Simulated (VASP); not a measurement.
# Fe2P2O7: magnetic orders, part 2 of 5

Wanted: the lowest of several collinear orders of Fe2P2O7. The start is a cell from a database of measured crystal structures.

VASP 6.6.1, plane waves and PAW; the level of theory is named at each step.

So far. Step 2 (Relax in the ferromagnetic state): The run used up its steps with a largest force of 0.04 eV/Å at its last finished step, so it is continued.

## 3. Going on with the relaxation

Level of this step: LDA, DFT+U (Fe d 2 eV), spin-polarised from a ferromagnetic start; plane waves and PAW (Fe, P, O) (VASP).

The relaxation goes on from where it stopped.

File INCAR:

```
SYSTEM = Fe2P2O7
PREC = Normal
ENCUT = 480
EDIFF = 1E-05
NELM = 120
ISMEAR = 0
SIGMA = 0.05
LREAL = .FALSE.
ALGO = Normal
GGA = CA
NBANDS = 54
ISPIN = 2
MAGMOM = 3 3 0 0 0 0 0 0 0 0 0
LDAU = .TRUE.
LDAUTYPE = 2
LDAUL = 2 -1 -1
LDAUU = 2 0 0
LDAUJ = 0 0 0
LDAUPRINT = 1
LASPH = .TRUE.
LMAXMIX = 4
LORBIT = 11
LWAVE = .FALSE.
LCHARG = .FALSE.
KPAR = 2
IBRION = 1
NSW = 30
ISIF = 3
EDIFFG = -0.02
POTIM = 0.3
```

File POSCAR:

```
Fe2P2O7
1.0
    4.4489134325      0.0084984145      0.0221226106
   -0.8059238489      5.1040599135     -0.0087985872
   -0.7299356697     -1.4134001666      5.1249000490
Fe P O
2 2 7
Direct
    0.4844623481      0.3166347140      0.6964991114
    0.5155376519      0.6833652860      0.3035008886
    0.0928280289      0.7799421226      0.7829882163
    0.9071719711      0.2200578774      0.2170117837
    0.2821198369      0.6175334197      0.9214088235
    0.7178801631      0.3824665803      0.0785911765
    0.2804700996      0.9328412601      0.6278019637
    0.7195299004      0.0671587399      0.3721980363
    0.2146877754      0.3854686062      0.3754075748
    0.7853122246      0.6145313938      0.6245924252
    0.0000000000      0.0000000000      0.0000000000
```

File KPOINTS:

```
Automatic mesh
0
Gamma
4 4 3
0 0 0
```

PAW data sets: Fe, P and O (LDA family, release 64).

Launch:

```sh
$ mpirun -np 2 vasp_std
```

The program printed:

```text
[... set-up lines as in an earlier step ...]
 entering main loop
       N       E                     dE             d eps       ncg     rms          rms(c)
DAV:   1     0.708798230504E+03    0.70880E+03   -0.29014E+04  5616   0.126E+03
DAV:   2    -0.469296759254E+01   -0.71349E+03   -0.64459E+03  5970   0.360E+02
DAV:   3    -0.952466575664E+02   -0.90554E+02   -0.85956E+02  6802   0.147E+02
DAV:   4    -0.986803588713E+02   -0.34337E+01   -0.33862E+01  7344   0.310E+01
DAV:   5    -0.987867501392E+02   -0.10639E+00   -0.10616E+00  6930   0.526E+00    0.410E+01
DAV:   6    -0.880197850763E+02    0.10767E+02   -0.48876E+01  8390   0.534E+01    0.326E+01
DAV:   7    -0.883362284962E+02   -0.31644E+00   -0.72736E+00  7900   0.290E+01    0.175E+01
DAV:   8    -0.883369801073E+02   -0.75161E-03   -0.63351E-01  8104   0.473E+00    0.869E+00
DAV:   9    -0.883062165005E+02    0.30764E-01   -0.12596E-01  8732   0.335E+00    0.243E+00
DAV:  10    -0.883171947986E+02   -0.10978E-01   -0.64392E-02  8776   0.166E+00    0.816E-01
DAV:  11    -0.883206025217E+02   -0.34077E-02   -0.14646E-02  8312   0.844E-01    0.659E-01
DAV:  12    -0.883249423461E+02   -0.43398E-02   -0.43417E-02  8322   0.125E+00    0.466E-01
DAV:  13    -0.883271332815E+02   -0.21909E-02   -0.29278E-02  8396   0.110E+00    0.294E-01
DAV:  14    -0.883280650969E+02   -0.93182E-03   -0.67219E-03  8572   0.551E-01    0.126E-01
DAV:  15    -0.883283354958E+02   -0.27040E-03   -0.16003E-03  8488   0.224E-01    0.878E-02
DAV:  16    -0.883284758393E+02   -0.14034E-03   -0.10832E-03  8288   0.187E-01    0.656E-02
DAV:  17    -0.883285427895E+02   -0.66950E-04   -0.76246E-04  7688   0.159E-01    0.372E-02
DAV:  18    -0.883285740251E+02   -0.31236E-04   -0.73814E-04  7720   0.154E-01    0.158E-02
DAV:  19    -0.883285780645E+02   -0.40394E-05   -0.28257E-05  4924   0.303E-02
   1 F= -.88328578E+02 E0= -.88328578E+02  d E =-.883286E+02  mag=     8.0000
 BRION: g(F)=  0.234E-03 g(S)=  0.638E-03
 bond charge predicted
       N       E                     dE             d eps       ncg     rms          rms(c)
DAV:   1    -0.883303586527E+02   -0.17846E-02   -0.62008E-02  6908   0.153E+00    0.378E-01
DAV:   2    -0.883289104837E+02    0.14482E-02   -0.42716E-03  7028   0.400E-01    0.179E-01
DAV:   3    -0.883288514241E+02    0.59060E-04   -0.46878E-04  7040   0.132E-01    0.991E-02
DAV:   4    -0.883288309633E+02    0.20461E-04   -0.17111E-05  5492   0.310E-02    0.456E-02
DAV:   5    -0.883288197082E+02    0.11255E-04   -0.27590E-05  5558   0.291E-02    0.122E-02
DAV:   6    -0.883288199262E+02   -0.21797E-06   -0.45833E-06  3348   0.150E-02
   2 F= -.88328820E+02 E0= -.88328820E+02  d E =-.241862E-03  mag=     8.0000
[...]
3 F= -.88328946E+02 E0= -.88328946E+02  d E =-.125836E-03  mag=     8.0000
 BRION: g(F)=  0.218E-03 g(S)=  0.670E-04 retain N=  2 mean eig= 3.63
 eig:   0.680  6.582
 bond charge predicted
       N       E                     dE             d eps       ncg     rms          rms(c)
DAV:   1    -0.883290144671E+02   -0.66434E-04   -0.53713E-03  5694   0.349E-01    0.634E-02
DAV:   2    -0.883290239942E+02   -0.95272E-05   -0.21664E-04  7360   0.789E-02    0.240E-02
DAV:   3    -0.883290194809E+02    0.45133E-05   -0.10089E-05  3858   0.222E-02
   4 F= -.88329019E+02 E0= -.88329019E+02  d E =-.737183E-04  mag=     8.0000
 BRION: g(F)=  0.327E-04 g(S)=  0.268E-04 retain N=  2 mean eig= 2.75
 eig:   0.356  5.139
 reached required accuracy - stopping structural energy minimisation
```

The job ended after 3 min (2 MPI ranks of Intel Xeon Platinum 8259CL at 2.50GHz (Skylake/Cascade Lake), shared host; peak memory 0.56 GiB).

Parts of OUTCAR (step 3):

```text
  LATTYP: Found a triclinic cell.
 ALAT       =     5.1673028038
 B/A-ratio  =     1.6056465975
 C/A-ratio  =     0.8609862285
 COS(alpha) =     0.0107347669
 COS(beta)  =     0.1540854958
 COS(gamma) =     0.7784009617

The static configuration has the point symmetry S_2 .

 Found     26 irreducible k-points:

   ENCUT  =  480.0 eV  35.28 Ry    5.94 a.u.   7.95  9.23  9.59*2*pi/ulx,y,z

   NELECT =      68.0000    total number of electrons

atom =   1  type =  1  l = 2

 onsite density matrix

spin component  1

  0.9823 -0.0033 -0.0185  0.0037 -0.0113
 -0.0033  0.9707 -0.0075 -0.0130 -0.0020
 -0.0185 -0.0075  0.9785  0.0142  0.0177
  0.0037 -0.0130  0.0142  0.9778  0.0006
 -0.0113 -0.0020  0.0177  0.0006  0.9667

spin component  2

  0.1508 -0.0178  0.1145 -0.0844 -0.1385
 -0.0178  0.0622 -0.0490 -0.0003  0.0189
  0.1145 -0.0490  0.5108 -0.2407 -0.2901
 -0.0844 -0.0003 -0.2407  0.2327  0.2014
 -0.1385  0.0189 -0.2901  0.2014  0.3096

 occupancies and eigenvectors

  o =  0.0433  v =  0.0000  0.0000  0.0000  0.0000  0.0000 -0.2752 -0.8481 -0.2727 -0.3399 -0.1228      0.0000  0.0000  0.0000  0.0000  0.0000  0.0000  0.0000  0.0000  0.0000  0.0000
  o =  0.0505  v =  0.0000  0.0000  0.0000  0.0000  0.0000 -0.4976  0.1029 -0.0752  0.4664 -0.7201      0.0000  0.0000  0.0000  0.0000  0.0000  0.0000  0.0000  0.0000  0.0000  0.0000
  o =  0.1000  v =  0.0000  0.0000  0.0000  0.0000  0.0000  0.5050 -0.4979  0.1955  0.6774 -0.0017      0.0000  0.0000  0.0000  0.0000  0.0000  0.0000  0.0000  0.0000  0.0000  0.0000
  o =  0.1499  v =  0.0000  0.0000  0.0000  0.0000  0.0000  0.6014  0.1380 -0.6334 -0.1653 -0.4368      0.0000  0.0000  0.0000  0.0000  0.0000  0.0000  0.0000  0.0000  0.0000  0.0000
  o =  0.9224  v =  0.0000  0.0000  0.0000  0.0000  0.0000 -0.2449  0.0560 -0.6933  0.4251  0.5249      0.0000  0.0000  0.0000  0.0000  0.0000  0.0000  0.0000  0.0000  0.0000  0.0000
  o =  0.9501  v = -0.2460 -0.0037 -0.6965  0.3739  0.5608  0.0000  0.0000  0.0000  0.0000  0.0000      0.0000  0.0000  0.0000  0.0000  0.0000  0.0000  0.0000  0.0000  0.0000  0.0000
  o =  0.9607  v =  0.5185  0.6703  0.2540  0.1699  0.4341  0.0000  0.0000  0.0000  0.0000  0.0000      0.0000  0.0000  0.0000  0.0000  0.0000  0.0000  0.0000  0.0000  0.0000  0.0000
  o =  0.9617  v =  0.3554 -0.5112  0.0339 -0.5465  0.5591  0.0000  0.0000  0.0000  0.0000  0.0000      0.0000  0.0000  0.0000  0.0000  0.0000  0.0000  0.0000  0.0000  0.0000  0.0000
  o =  0.9916  v =  0.5324 -0.5010  0.0493  0.6636 -0.1509  0.0000  0.0000  0.0000  0.0000  0.0000      0.0000  0.0000  0.0000  0.0000  0.0000  0.0000  0.0000  0.0000  0.0000  0.0000
  o =  1.0119  v = -0.5107 -0.1957  0.6684  0.3039  0.4022  0.0000  0.0000  0.0000  0.0000  0.0000      0.0000  0.0000  0.0000  0.0000  0.0000  0.0000  0.0000  0.0000  0.0000  0.0000

atom =   2  type =  1  l = 2

 onsite density matrix

spin component  1

spin component  2

 occupancies and eigenvectors

 E-fermi :   5.4823

 spin component 1
 k-point     1 :       0.0000    0.0000    0.0000
  band No.  band energies     occupation
    ...
     34       2.7325      1.00000
     35       2.8979      1.00000
     36       3.0492      1.00000
     37       3.1356      1.00000
     38       3.6626      1.00000
     39       7.6983      0.00000
     40      11.0466      0.00000
     41      11.1993      0.00000
     42      11.2444      0.00000
     43      11.7531      0.00000
    ...

 k-point     2 :       0.2500   -0.0000   -0.0000
  band No.  band energies     occupation
    ...
     34       2.9048      1.00000
     35       2.9458      1.00000
     36       3.1688      1.00000
     37       3.2609      1.00000
     38       3.9509      1.00000
     39       8.5904      0.00000
     40      11.0460      0.00000
     41      11.0988      0.00000
     42      11.4573      0.00000
     43      11.8365      0.00000
    ...

 k-point     3 :       0.5000   -0.0000   -0.0000
  band No.  band energies     occupation
    ...
     34       2.9434      1.00000
     35       2.9478      1.00000
     36       3.4408      1.00000
     37       3.5710      1.00000
     38       4.2172      1.00000
     39       9.9181      0.00000
     40      10.3425      0.00000
     41      11.4916      0.00000
     42      11.6185      0.00000
     43      12.1435      0.00000
    ...

 k-point     4 :       0.0000    0.2500    0.0000
  band No.  band energies     occupation
    ...
     34       2.8115      1.00000
     35       2.8257      1.00000
     36       3.0797      1.00000
     37       3.3019      1.00000
     38       3.7054      1.00000
     39       8.4644      0.00000
     40      10.8015      0.00000
     41      10.9808      0.00000
     42      11.2844      0.00000
     43      11.8556      0.00000
    ...

  Total       -0.0746202      0.0054087      0.0069739      0.0373963      0.0091352      0.0282107
  in kB       -1.0283596      0.0745387      0.0961090      0.5153667      0.1258946      0.3887782
  external PRESSURE =      -0.2859039 kB  Pullay stress =       0.0000000 kB

  energy-cutoff  :      480.00
  volume of cell :      116.26
      direct lattice vectors                 reciprocal lattice vectors
     4.445233893  0.009802234  0.022869761     0.224666996  0.035477107  0.041753869
    -0.803754160  5.101120366 -0.009483243    -0.000709983  0.196023855  0.053982503
    -0.728891519 -1.413431675  5.122934486    -0.001004271  0.000204490  0.195114154

 POSITION                                       TOTAL-FORCE (eV/Angst)
 -----------------------------------------------------------------------------------
      1.39086      0.63417      3.57698        -0.002058     -0.008970      0.005193
      1.52173      3.06332      1.55934         0.002058      0.008970     -0.005193
     -0.78490      2.87309      4.00579        -0.004745     -0.000242     -0.007769
      3.69749      0.82440      1.13053         0.004745      0.000242      0.007769
      0.08637      1.85060      4.72047         0.004443     -0.000897     -0.006732
      2.82621      1.84689      0.41585        -0.004443      0.000897      0.006732
      0.04010      3.87355      3.21307         0.005638     -0.011344     -0.010665
      2.87249     -0.17606      1.92326        -0.005638      0.011344      0.010665
      0.37130      1.43768      1.92431         0.004952     -0.002158     -0.000585
      2.54128      2.25981      3.21201        -0.004952      0.002158      0.000585
      0.00000     -0.00000     -0.00000        -0.000000      0.000000      0.000000
 -----------------------------------------------------------------------------------
    total drift:                                0.000000      0.000000     -0.000000

  FREE ENERGIE OF THE ION-ELECTRON SYSTEM (eV)
  ---------------------------------------------------
  free  energy   TOTEN  =       -88.3290194809 eV

  energy  without entropy=      -88.3290194809  energy(sigma->0) =      -88.32901948

 reached required accuracy - stopping structural energy minimisation

 total charge
# of ion       s       p       d       tot
------------------------------------------
    1        0.286   0.378   6.119   6.783
    2        0.286   0.378   6.119   6.783
    3        0.913   1.536   0.000   2.449
    4        0.913   1.536   0.000   2.449
    5        1.556   3.594   0.000   5.150
    6        1.556   3.594   0.000   5.150
    7        1.557   3.600   0.000   5.157
    8        1.557   3.600   0.000   5.157
    9        1.556   3.622   0.000   5.178
   10        1.556   3.622   0.000   5.178
   11        1.539   3.755   0.000   5.293
--------------------------------------------------
tot         13.274  29.214  12.238  54.725

 magnetization (x)
# of ion       s       p       d       tot
------------------------------------------
    1        0.016   0.021   3.607   3.644
    2        0.016   0.021   3.607   3.644
    3        0.005   0.014   0.000   0.019
    4        0.005   0.014   0.000   0.019
    5        0.010   0.059   0.000   0.069
    6        0.010   0.059   0.000   0.069
    7        0.008   0.058   0.000   0.067
    8        0.008   0.058   0.000   0.067
    9        0.011   0.058   0.000   0.069
   10        0.011   0.058   0.000   0.069
   11        0.002   0.009   0.000   0.011
--------------------------------------------------
tot          0.104   0.428   7.214   7.746

[... 3 parts as in an earlier step ...]

[... 11 further parts left out ...]
```

CONTCAR:

```
Fe2P2O7
   1.00000000000000
     4.4452338928275799    0.0098022343473782    0.0228697614554292
    -0.8037541596495831    5.1011203659837836   -0.0094832425151845
    -0.7288915192983881   -1.4134316751510989    5.1229344859630022
  Fe              P               O
     2     2     7
Direct
     0.4843319317567288    0.3164194366186651    0.6966524948264241
     0.5156680682432710    0.6835805633813350    0.3033475051735758
     0.0928446498137368    0.7799942828919540    0.7829621337535476
     0.9071553501862631    0.2200057171080459    0.2170378662464523
     0.2821569086472643    0.6175228077770356    0.9213215895298931
     0.7178430913527358    0.3824771922229644    0.0786784104701070
     0.2805885902103811    0.9327297318108561    0.6276664446798107
     0.7194114097896188    0.0672702681891439    0.3723335553201892
     0.2147719566005958    0.3854355529144833    0.3753819963111630
     0.7852280433994042    0.6145644470855166    0.6246180036888370
    -0.0000000000000000   -0.0000000000000000   -0.0000000000000000
```

The magnetic state follows from one typed start and may not be the lowest. The gap is read on the k-mesh alone, so it is an upper bound where the band edges lie off the mesh. The run keeps the 2 symmetry operations of its start, so it cannot find a distortion of lower symmetry.

Little changed from the start: no atom moved by 0.005 Å and no cell edge by 0.1 %.

A gap read on the k-mesh alone can miss the band edges.

This step gave:

```yaml
electronic_cycles: 32
electrons: 68
free_energy_toten: -88.3290 eV
fermi_energy: 5.482 eV
moment_of_the_cell_from_the_last_line_of_the_log: 8 μB
labelled_metallic_from_the_levels_on_this_mesh: no
gap_on_the_k_mesh: 1.125 eV
least_direct_gap_on_the_k_mesh: 1.180 eV
```

Spin moment in the PAW sphere by atom:

```csv
atom,spin moment in the PAW sphere (μB)
Fe1,3.64
Fe2,3.64
P3,0.02
P4,0.02
O5,0.07
O6,0.07
O7,0.07
O8,0.07
O9,0.07
O10,0.07
O11,0.01
```

The run ended after 4 ionic steps, 0.000 eV below its first step, once forces and stress met EDIFFG = -0.02.

(Part 2 of 5 ends here.)

[Lines on the potential files, build, host, timing and source positions are cut from VASP's logs without a mark.]

[Logs are printed without paths, hosts, clocks, repeated set-up lines and the standing remarks that a program may print on its own settings, such as how far it seeks lower states.]

[Hosts, paths, dates, database ids (printed as entryN), source tags and the programs' standing remarks are cut or masked in the printed files.]

[In band tables of VASP the shares of atoms and orbitals are scaled to a sum of 1 inside the atoms' spheres.]

[Runs that stopped without an error message from VASP are left out.]
